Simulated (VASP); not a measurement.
# Co3W in VASP: a series of runs

Co3W is run at these levels: PBEsol; tasks: single point.

All numbers are computed with VASP 6.6.1; they aren't measurements. Logs are shortened: lines on timing, memory, paths and dates and some standing lists are left out, and cuts for length are marked.

## (1) The cell of the first run

Symmetry: Pm-3m, No. 221, cubic system. Conventional cell: a = 3.590 Å, b = 3.590 Å, c = 3.590 Å, α = 90.00°, β = 90.00°, γ = 90.00°. W (site symmetry m-3m) has 12 Co at 2.54 Å within 3.4 Å. Within 3.4 Å of Co (site symmetry 4/mmm) lie 4 W at 2.54 Å and 8 Co at 2.54 Å.

## (2) Single point, PBEsol, collinear spin, ferromagnetic start (11.57 Å³/atom)

The input, INCAR:

```
SYSTEM = Co3W
PREC = Accurate
ENCUT = 520
EDIFF = 1E-6
ISMEAR = -1
SIGMA = 0.05
LREAL = .FALSE.
LASPH = .TRUE.
NELM = 150
ALGO = Normal
ISIF = 2
LWAVE = .FALSE.
LCHARG = .FALSE.
ISPIN = 2
MAGMOM = 0 2 2 2
LORBIT = 11
LMAXMIX = 4
GGA = PS
NBANDS = 32
```

The input, KPOINTS:

```
regular mesh
0
G
  8 8 8
  0 0 0
```

The input, POSCAR:

```
Co3W
1.0
    3.5904953707      0.0000000000      0.0000000000
    0.0000000000      3.5904953707      0.0000000000
    0.0000000000      0.0000000000      3.5904953707
W Co
1 3
Direct
    0.0000000000      0.0000000000      0.0000000000
    0.0000000000      0.5000000000      0.5000000000
    0.5000000000      0.0000000000      0.5000000000
    0.5000000000      0.5000000000      0.0000000000
```

Potentials or basis: VASP PAW PBE potentials, release 64 (W_sv, Co).

Started as:

```
> cat potpaw_PBE.64/W_sv/POTCAR potpaw_PBE.64/Co/POTCAR > POTCAR
> mpirun -np 1 vasp_std > vasp.out
```

OUTCAR:

```text
SYSTEM = Co3W
   PREC = Accurate
   ENCUT = 520
   EDIFF = 1E-6
   ISMEAR = -1
   LREAL = .FALSE.
   LASPH = .TRUE.
   NELM = 150
   ISIF = 2
   ISPIN = 2
   LORBIT = 11
   GGA = PS

 ion  position               nearest neighbor table
   1  0.000  0.000  0.000-   2 2.54   3 2.54   4 2.54   2 2.54   3 2.54   2 2.54   4 2.54   2 2.54
                             3 2.54   4 2.54   3 2.54   4 2.54
   2  0.000  0.500  0.500-   1 2.54   3 2.54   4 2.54   1 2.54   4 2.54   1 2.54   3 2.54   1 2.54
                             3 2.54   4 2.54   4 2.54   3 2.54
   3  0.500  0.000  0.500-   1 2.54   2 2.54   4 2.54   1 2.54   4 2.54   2 2.54   4 2.54   4 2.54
                             1 2.54   2 2.54   1 2.54   2 2.54
   4  0.500  0.500  0.000-   1 2.54   2 2.54   3 2.54   2 2.54   3 2.54   1 2.54   3 2.54   3 2.54
                             1 2.54   2 2.54   2 2.54   1 2.54

  LATTYP: Found a simple cubic cell.
 ALAT       =     3.5904953707

  Lattice vectors:

 A1 = (   3.5904953707,   0.0000000000,   0.0000000000)
 A2 = (   0.0000000000,   3.5904953707,   0.0000000000)
 A3 = (   0.0000000000,   0.0000000000,   3.5904953707)

Analysis of symmetry for initial positions (statically):
=====================================================================
 Subroutine PRICEL returns:
 Original cell was already a primitive cell.

 Routine SETGRP: Setting up the symmetry group for a
 simple cubic supercell.

 Subroutine GETGRP returns: Found 48 space group operations
 (whereof 48 operations were pure point group operations)
 out of a pool of 48 trial point group operations.

The static configuration has the point symmetry O_h .

Analysis of symmetry for dynamics (positions and initial velocities):
=====================================================================
 Subroutine PRICEL returns:
 Original cell was already a primitive cell.

 Routine SETGRP: Setting up the symmetry group for a
 simple cubic supercell.

 Subroutine GETGRP returns: Found 48 space group operations
 (whereof 48 operations were pure point group operations)
 out of a pool of 48 trial point group operations.

The dynamic configuration has the point symmetry O_h .

Analysis of structural, dynamic, and magnetic symmetry:
=====================================================================
 Subroutine PRICEL returns:
 Original cell was already a primitive cell.

 Routine SETGRP: Setting up the symmetry group for a
 simple cubic supercell.

 Subroutine GETGRP returns: Found 48 space group operations
 (whereof 48 operations were pure point group operations)
 out of a pool of 48 trial point group operations.

The overall configuration has the point symmetry O_h .

 Subroutine INISYM returns: Found 48 space group operations
 (whereof 48 operations are pure point group operations),
 and found     1 'primitive' translations

----------------------------------------------------------------------------------------

                                     Primitive cell

  volume of cell :      46.2874

  direct lattice vectors                    reciprocal lattice vectors
     3.590495371  0.000000000  0.000000000     0.278513101  0.000000000  0.000000000
     0.000000000  3.590495371  0.000000000     0.000000000  0.278513101  0.000000000
     0.000000000  0.000000000  3.590495371     0.000000000  0.000000000  0.278513101

  length of vectors
     3.590495371  3.590495371  3.590495371     0.278513101  0.278513101  0.278513101

  position of ions in fractional coordinates (direct lattice)
     0.000000000  0.000000000  0.000000000
     0.000000000  0.500000000  0.500000000
     0.500000000  0.000000000  0.500000000
     0.500000000  0.500000000  0.000000000

  ion indices of the primitive-cell ions
   primitive index   ion index
                 1           1
                 2           2
                 3           3
                 4           4

----------------------------------------------------------------------------------------

 KPOINTS: regular mesh

Automatic generation of k-mesh.
 Grid dimensions read from file:
 generate k-points for:    8    8    8

 Generating k-lattice:

  Cartesian coordinates                     Fractional coordinates (reciprocal lattice)
     0.034814138  0.000000000  0.000000000     0.125000000  0.000000000  0.000000000
     0.000000000  0.034814138  0.000000000     0.000000000  0.125000000  0.000000000
     0.000000000  0.000000000  0.034814138     0.000000000  0.000000000  0.125000000

  Length of vectors
     0.034814138  0.034814138  0.034814138

  Shift w.r.t. Gamma in fractional coordinates (k-lattice)
     0.000000000  0.000000000  0.000000000

 Subroutine IBZKPT returns following result:
 ===========================================

 Found     35 irreducible k-points:

 Following reciprocal coordinates:
            Coordinates               Weight
  0.000000  0.000000  0.000000      1.000000
  0.125000  0.000000  0.000000      6.000000
[... 26 lines left out ...]
   EDIFF  = 0.1E-05   stopping-criterion for ELM
   LREAL  =      F    real-space projection
   EDIFFG = 0.1E-04   stopping-criterion for IOM
   NSW    =      0    number of steps for IOM
   IBRION =     -1    ionic relax: 0-MD 1-quasi-New 2-CG
   NFREE  =      0    steps in history (QN), initial steepest desc. (CG)
   ISIF   =      2    stress and relaxation
   ISYM   =      2    0-nonsym 1-usesym 2-fastsym
   POTIM  = 0.5000    time-step for ionic-motion
   TEBEG  =    0.0;   TEEND  =   0.0 temperature during run
   PSTRESS=    0.0 pullay stress
   NELECT =      41.0000    total number of electrons
   NUPDOWN=      -1.0000    fix difference up-down
   EMIN   =  10.00;   EMAX   =-10.00  energy-range for DOS
   EFERMI =   0.00;   METHOD = LEGACY
   ISMEAR =    -1;   SIGMA  =   0.05  broadening in eV -4-tet -1-fermi 0-gaus
   EFERMI_NEDOS =   21; number of points for ismear=-14 and -15
   IALGO  =     38    algorithm
   IMIX   =      4    mixing-type and parameters
     AMIX     =   0.40;   BMIX     =  1.00
     AMIX_MAG =   1.60;   BMIX_MAG =  1.00
  volume/ion in A,a.u.               =      11.57        78.09
  Fermi-wavevector in a.u.,A,eV,Ry     =   1.572226  2.971077 33.632184  2.471896
  Thomas-Fermi vector in A             =   2.673692
   LORBIT       =     11    0 simple, 1 ext, 2 COOP (PROOUT), +10 PAW based schemes
   GGA     = PS    functional components
   LHFCALC =     F    Hartree Fock is set to
   AEXX    =    0.0000 exact exchange contribution
   IVDW    =     0    specifies the selected vdW correction
   LEPSILON=     F    determine dielectric tensor
   LRPA    =     F    only Hartree local field effects (RPA)
 spin polarized calculation
  energy-cutoff  :      520.00
  volume of cell :       46.29
 maximum number of plane-waves:      1273
 NGX is ok and might be reduce to    28
   NGX = 13   NGY = 13   NGZ = 13

 number of electron      41.0000042 magnetization       0.6406245

 Free energy of the ion-electron system (eV)
  ---------------------------------------------------
  ext. energy  EPLUGINS =         0.00000000
  ---------------------------------------------------
  free energy    TOTEN  =       -37.36088537 eV

  energy without entropy =      -37.33720439  energy(sigma->0) =      -37.34904488

 E-fermi :  11.0957     XC(G=0): -13.9091

 val. band max:       11.0666052104   @ k =   0.2500   0.1250   0.0000
 cond. band min:      11.0956970352   @ k =   0.5000   0.2500   0.1250
 fundamental gap:      0.0290918248
 Fermi energy:        11.0956693820

 spin component 1

 k-point     1 :       0.0000    0.0000    0.0000
  band No.  band energies     occupation
      1     -63.3410      1.00000
      2     -27.5106      1.00000
      3     -27.5106      1.00000
      4     -27.5106      1.00000
      5       1.6805      1.00000
      6       5.2344      1.00000
[... 829 lines left out ...]
     31      22.7793      0.00000
     32      23.9038      0.00000

 [... further k-points ...]

 spin component 2

 k-point     1 :       0.0000    0.0000    0.0000
  band No.  band energies     occupation
      1     -63.3860      1.00000
      2     -27.5706      1.00000
      3     -27.5706      1.00000
      4     -27.5706      1.00000
      5       1.6578      1.00000
      6       5.2798      1.00000
[... 829 lines left out ...]
     31      22.8479      0.00000
     32      23.9175      0.00000

 [... further k-points ...]
[... 5 lines left out ...]
  --------------------------------------------------------------------------------------
  -------------------------------------------------------------------------------------
  Total       -2.8100440     -2.8100440     -2.8100440     -0.0000000      0.0000000     -0.0000000
  in kB      -97.2658958    -97.2658958    -97.2658958     -0.0000000      0.0000000     -0.0000000
  external PRESSURE =     -97.2658958 kB  Pullay stress =       0.0000000 kB

 VOLUME and BASIS-vectors are now :
 -----------------------------------------------------------------------------
  energy-cutoff  :      520.00
  volume of cell :       46.29
      direct lattice vectors                 reciprocal lattice vectors
     3.590495371  0.000000000  0.000000000     0.278513101  0.000000000  0.000000000
     0.000000000  3.590495371  0.000000000     0.000000000  0.278513101  0.000000000
     0.000000000  0.000000000  3.590495371     0.000000000  0.000000000  0.278513101

 POSITION                                       TOTAL-FORCE (eV/Angst)
 -----------------------------------------------------------------------------------
      0.00000      0.00000      0.00000         0.000000      0.000000      0.000000
      0.00000      1.79525      1.79525         0.000000      0.000000      0.000000
      1.79525      0.00000      1.79525         0.000000      0.000000      0.000000
      1.79525      1.79525      0.00000         0.000000      0.000000      0.000000
 -----------------------------------------------------------------------------------
    total drift:                                0.000000      0.000000      0.000000

  FREE ENERGIE OF THE ION-ELECTRON SYSTEM (eV)
  ---------------------------------------------------
  free  energy   TOTEN  =       -37.3608853695 eV

  energy  without entropy=      -37.3372043921  energy(sigma->0) =      -37.34904488

 total charge

# of ion       s       p       d       tot
------------------------------------------
    1        2.445   6.327   3.268  12.040
    2        0.506   0.583   7.361   8.451
    3        0.506   0.583   7.361   8.451
    4        0.506   0.583   7.361   8.451
--------------------------------------------------
tot          3.964   8.075  25.352  37.391

 magnetization (x)

# of ion       s       p       d       tot
------------------------------------------
    1       -0.004  -0.011  -0.094  -0.108
    2       -0.003  -0.010   0.272   0.260
    3       -0.003  -0.010   0.272   0.260
    4       -0.003  -0.010   0.272   0.260
--------------------------------------------------
tot         -0.011  -0.040   0.722   0.671
```

Wall time 86 s (1 thread of AMD EPYC 9R14 (Zen 4), shared host); peak memory 0.19 GiB.

Results:

* Free energy: -37.3609 eV
* Pressure: -9.7 GPa
* Net moment: 0.64 μB per cell
* Site moments: W -0.11; Co +0.26 μB
* Valence electrons inside the program's atomic spheres: W 12.04; Co 8.45

Levels at points of the mesh, in eV from the Fermi level:
Spin up:
```tsv
k point	band 19	band 20	band 21	band 22	band 23	band 24
(0.00, 0.00, 0.00)	0.13	0.13	1.79	1.79	2.69	2.69
(0.50, 0.00, 0.00)	-1.11	-0.38	-0.08	-0.08	0.13	0.95
(0.50, 0.50, 0.00)	-1.25	-1.07	-0.88	0.55	0.55	1.05
(0.50, 0.50, 0.50)	-0.09	-0.09	0.17	0.17	0.17	1.44
```
Spin down:
```csv
k point,band 17,band 18,band 19,band 20,band 21,band 22,band 23,band 24
"(0.00, 0.00, 0.00)",0.14,0.53,0.53,0.53,1.92,1.92,2.68,2.68
"(0.50, 0.00, 0.00)",-0.90,-0.90,-0.87,-0.17,0.08,0.08,0.54,1.11
"(0.50, 0.50, 0.00)",-1.22,-1.06,-1.06,-0.87,-0.50,0.70,0.70,0.97
"(0.50, 0.50, 0.50)",-0.48,0.14,0.14,0.14,0.26,0.26,0.26,1.66
```

Caveat: the cell stands under tension; the PAW data sets were made with another functional, which shifts forces and pressure a little; spin-orbit coupling is left out, which moves the levels of the heavy elements.

## (3) Single point, PBEsol, collinear spin, ferromagnetic start (11.80 Å³/atom)

This run uses another cell than the first one, of 11.80 Å³/atom.

The input, INCAR:

```
SYSTEM = Co3W
  PREC = Accurate
  ENCUT = 520
  EDIFF = 1E-6
  ISMEAR = -1
  SIGMA = 0.05
  LREAL = .False.
  LASPH = .True.
  NELM = 150
  ALGO = Normal
  ISIF = 2
  LWAVE = .False.
  LCHARG = .False.
  ISPIN = 2
  MAGMOM = 0 2 2 2
  LORBIT = 11
  LMAXMIX = 4
  GGA = PS
  NBANDS = 32
```

The input, KPOINTS:

```
regular mesh
0
Gamma
  8 8 8
  0 0 0
```

The input, POSCAR:

```
Co3W
1.0
    3.6138109290      0.0000000000      0.0000000000
    0.0000000000      3.6138109290      0.0000000000
    0.0000000000      0.0000000000      3.6138109290
W Co
1 3
Direct
    0.0000000000      0.0000000000      0.0000000000
    0.0000000000      0.5000000000      0.5000000000
    0.5000000000      0.0000000000      0.5000000000
    0.5000000000      0.5000000000      0.0000000000
```

Potentials or basis: VASP PAW PBE potentials, release 64 (W_sv, Co).

Started as:

```
> cat potpaw_PBE.64/W_sv/POTCAR potpaw_PBE.64/Co/POTCAR > POTCAR
> mpirun -np 1 vasp_std > vasp.out
```

Wall time 80 s (1 thread of AMD EPYC 9R14 (Zen 4), shared host); peak memory 0.2 GiB.

The run converged. Its results:

```yaml
Free_energy: -37.2921 eV
Pressure: -14.5 GPa
Net_moment: 0.69 μB per cell
Site_moments: W -0.12; Co +0.28 μB
Valence_electrons_inside_the_program's_atomic_spheres: W 12.00; Co 8.41
```

Levels at points of the mesh, in eV from the Fermi level:
Spin up:
```
           k point  band 18  band 19  band 20  band 21  band 22  band 23  band 24  band 25
(0.00, 0.00, 0.00)     0.10     0.10     0.10     1.73     1.73     2.65     2.65     2.65
(0.50, 0.00, 0.00)    -1.16    -1.09    -0.38    -0.08    -0.08     0.11     0.92     1.16
(0.50, 0.50, 0.00)    -1.22    -1.22    -1.05    -0.88     0.53     0.53     1.03     1.50
(0.50, 0.50, 0.50)    -0.11    -0.11    -0.11     0.15     0.15     0.15     1.39     1.39
```
Spin down:
| k point | band 16 | band 17 | band 18 | band 19 | band 20 | band 21 | band 22 | band 23 | band 24 | band 25 |
| --- | --- | --- | --- | --- | --- | --- | --- | --- | --- | --- |
| (0.00, 0.00, 0.00) | -0.36 | 0.15 | 0.54 | 0.54 | 0.54 | 1.87 | 1.87 | 2.64 | 2.64 | 2.64 |
| (0.50, 0.00, 0.00) | -1.03 | -0.86 | -0.86 | -0.83 | -0.16 | 0.09 | 0.09 | 0.54 | 1.09 | 1.10 |
| (0.50, 0.50, 0.00) | -2.15 | -1.16 | -1.02 | -1.02 | -0.83 | -0.47 | 0.69 | 0.69 | 0.94 | 1.78 |
| (0.50, 0.50, 0.50) | -1.65 | -0.44 | 0.12 | 0.12 | 0.12 | 0.28 | 0.28 | 0.28 | 1.62 | 1.62 |

Caveat: the cell stands under tension; the PAW data sets were made with another functional, which shifts forces and pressure a little; spin-orbit coupling is left out, which moves the levels of the heavy elements.

## (4) Single point, PBEsol, collinear spin, ferromagnetic start (atoms moved at random)

The input, INCAR:

```
SYSTEM = Co3W
ALGO     = Fast           ! electronic algorithm
EDIFF    = 1E-6           ! SCF threshold, eV
ENCUT    = 520            ! plane-wave cutoff, eV
GGA      = PS             ! functional
ISIF     = 2              ! what is computed and relaxed
ISMEAR   = -1             ! smearing method
ISPIN    = 2              ! spin polarisation
LASPH    = .TRUE.         ! aspherical terms in the spheres
LCHARG   = .TRUE.         ! write CHGCAR
LELF     = .TRUE.         ! ELF
LMAXMIX  = 4              ! l up to which the mixer works
LORBIT   = 11             ! projections on sites
LREAL    = .FALSE.        ! projectors in reciprocal space
LVHAR    = .TRUE.       
LWAVE    = .FALSE.        ! write WAVECAR
MAGMOM   = 0 2 2 2        ! initial moments
NBANDS   = 32             ! bands
NELM     = 150            ! most SCF steps
PREC     = Accurate       ! precision mode
SIGMA    = 0.05           ! smearing width, eV
```

The input, KPOINTS:

```
k-points
0
G
  8 8 8
  0 0 0
```

The input, POSCAR:

```
Co3W
1.0
    3.5668730067      0.0000000000      0.0000000000
    0.0000000000      3.5668730067      0.0000000000
    0.0000000000      0.0000000000      3.5668730067
W Co
1 3
Direct
    0.0026360000     -0.0002390000      0.0040680000
   -0.0218580000      0.4913470000      0.5061690000
    0.4952620000     -0.0044110000      0.4984800000
    0.4937180000      0.5033590000      0.0036900000
```

Started as:

```
> cat potpaw_PBE.64/W_sv/POTCAR potpaw_PBE.64/Co/POTCAR > POTCAR
> mpirun -np 1 vasp_std > vasp.out
```

Run time: 35 min. Hardware: 1 thread of AMD EPYC 9755, shared host; peak memory 0.55 GiB.

The run converged. Its results:

```
Free energy                                           : -37.3724 eV
Pressure                                              : -4.0 GPa
Largest force                                         : 0.615 eV/Å
Net moment                                            : 0.58 μB per cell
Site moments                                          : W -0.10; Co +0.23 μB
Valence electrons inside the program's atomic spheres : W 12.09; Co 8.50
```

Forces on the atoms (eV/Å):
```
W   -0.311 -0.081 -0.046
Co   0.560  0.233 -0.102
Co  -0.153  0.065  0.185
Co  -0.096 -0.217 -0.037
```

Stress tensor (GPa, compression positive):
```
-3.85  0.10 -0.01
 0.10 -4.05  0.07
-0.01  0.07 -4.12
```

Levels at points of the mesh, in eV from the Fermi level:
Spin up:
| k point | band 18 | band 19 | band 20 | band 21 | band 22 | band 23 | band 24 | band 25 |
| --- | --- | --- | --- | --- | --- | --- | --- | --- |
| (0.00, 0.00, 0.00) | 0.16 | 0.16 | 0.16 | 1.75 | 1.83 | 2.73 | 2.75 | 2.84 |
| (0.50, 0.00, 0.00) | -1.17 | -1.13 | -0.39 | -0.10 | -0.08 | 0.18 | 0.98 | 1.23 |
| (0.00, 0.50, 0.00) | -1.16 | -1.07 | -0.43 | -0.10 | -0.01 | 0.21 | 1.00 | 1.24 |
| (0.00, 0.00, 0.50) | -1.14 | -1.09 | -0.43 | -0.11 | -0.01 | 0.22 | 1.00 | 1.24 |
| (0.50, 0.50, 0.00) | -1.28 | -1.25 | -1.08 | -0.89 | 0.59 | 0.61 | 1.07 | 1.63 |
| (0.00, 0.50, 0.50) | -1.28 | -1.27 | -1.10 | -0.86 | 0.55 | 0.55 | 1.07 | 1.63 |
| (0.50, 0.00, 0.50) | -1.28 | -1.26 | -1.08 | -0.89 | 0.58 | 0.61 | 1.07 | 1.63 |
| (0.50, 0.50, 0.50) | -0.10 | -0.09 | -0.07 | 0.19 | 0.20 | 0.20 | 1.49 | 1.51 |
Spin down:
| k point | band 17 | band 18 | band 19 | band 20 | band 21 | band 22 | band 23 | band 24 |
| --- | --- | --- | --- | --- | --- | --- | --- | --- |
| (0.00, 0.00, 0.00) | 0.12 | 0.52 | 0.52 | 0.52 | 1.86 | 1.95 | 2.73 | 2.74 |
| (0.50, 0.00, 0.00) | -0.95 | -0.94 | -0.92 | -0.19 | 0.05 | 0.06 | 0.53 | 1.13 |
| (0.00, 0.50, 0.00) | -0.95 | -0.93 | -0.86 | -0.24 | 0.06 | 0.13 | 0.55 | 1.14 |
| (0.00, 0.00, 0.50) | -0.95 | -0.91 | -0.87 | -0.24 | 0.06 | 0.13 | 0.56 | 1.14 |
| (0.50, 0.50, 0.00) | -1.27 | -1.11 | -1.08 | -0.90 | -0.55 | 0.72 | 0.75 | 1.00 |
| (0.00, 0.50, 0.50) | -1.29 | -1.11 | -1.10 | -0.92 | -0.52 | 0.69 | 0.69 | 1.00 |
| (0.50, 0.00, 0.50) | -1.27 | -1.11 | -1.09 | -0.90 | -0.56 | 0.72 | 0.75 | 1.01 |
| (0.50, 0.50, 0.50) | -0.53 | 0.11 | 0.12 | 0.16 | 0.25 | 0.29 | 0.30 | 1.68 |

Caveat: the cell differs from its parent crystal (atoms moved at random); the cell stands under tension; the PAW data sets were made with another functional, which shifts forces and pressure a little; spin-orbit coupling is left out, which moves the levels of the heavy elements.

## (5) Overview

```csv
cell,gap on the mesh (eV),pressure (GPa),moment (μB)
"a = 3.590 Å, 4 atoms, atomic positions A",none,-9.7,0.64
"a = 3.614 Å, 4 atoms, atomic positions A",none,-14.5,0.69
"a = 3.567 Å, 4 atoms, atomic positions B",none,-4.0,0.58
```

Alike in all rows: task single point; level PBEsol; potentials or basis VASP PAW PBE potentials, release 64 (W_sv, Co); spin collinear, ferromagnetic start; k mesh 8 × 8 × 8; cutoff (eV) 520; smearing fermi-dirac 0.05 eV.

Caveats: the cell stands under tension; the PAW data sets were made with another functional, which shifts forces and pressure a little; spin-orbit coupling is left out, which moves the levels of the heavy elements.

Total energies depend on the potentials used, so only differences within one code and one set of settings carry meaning.
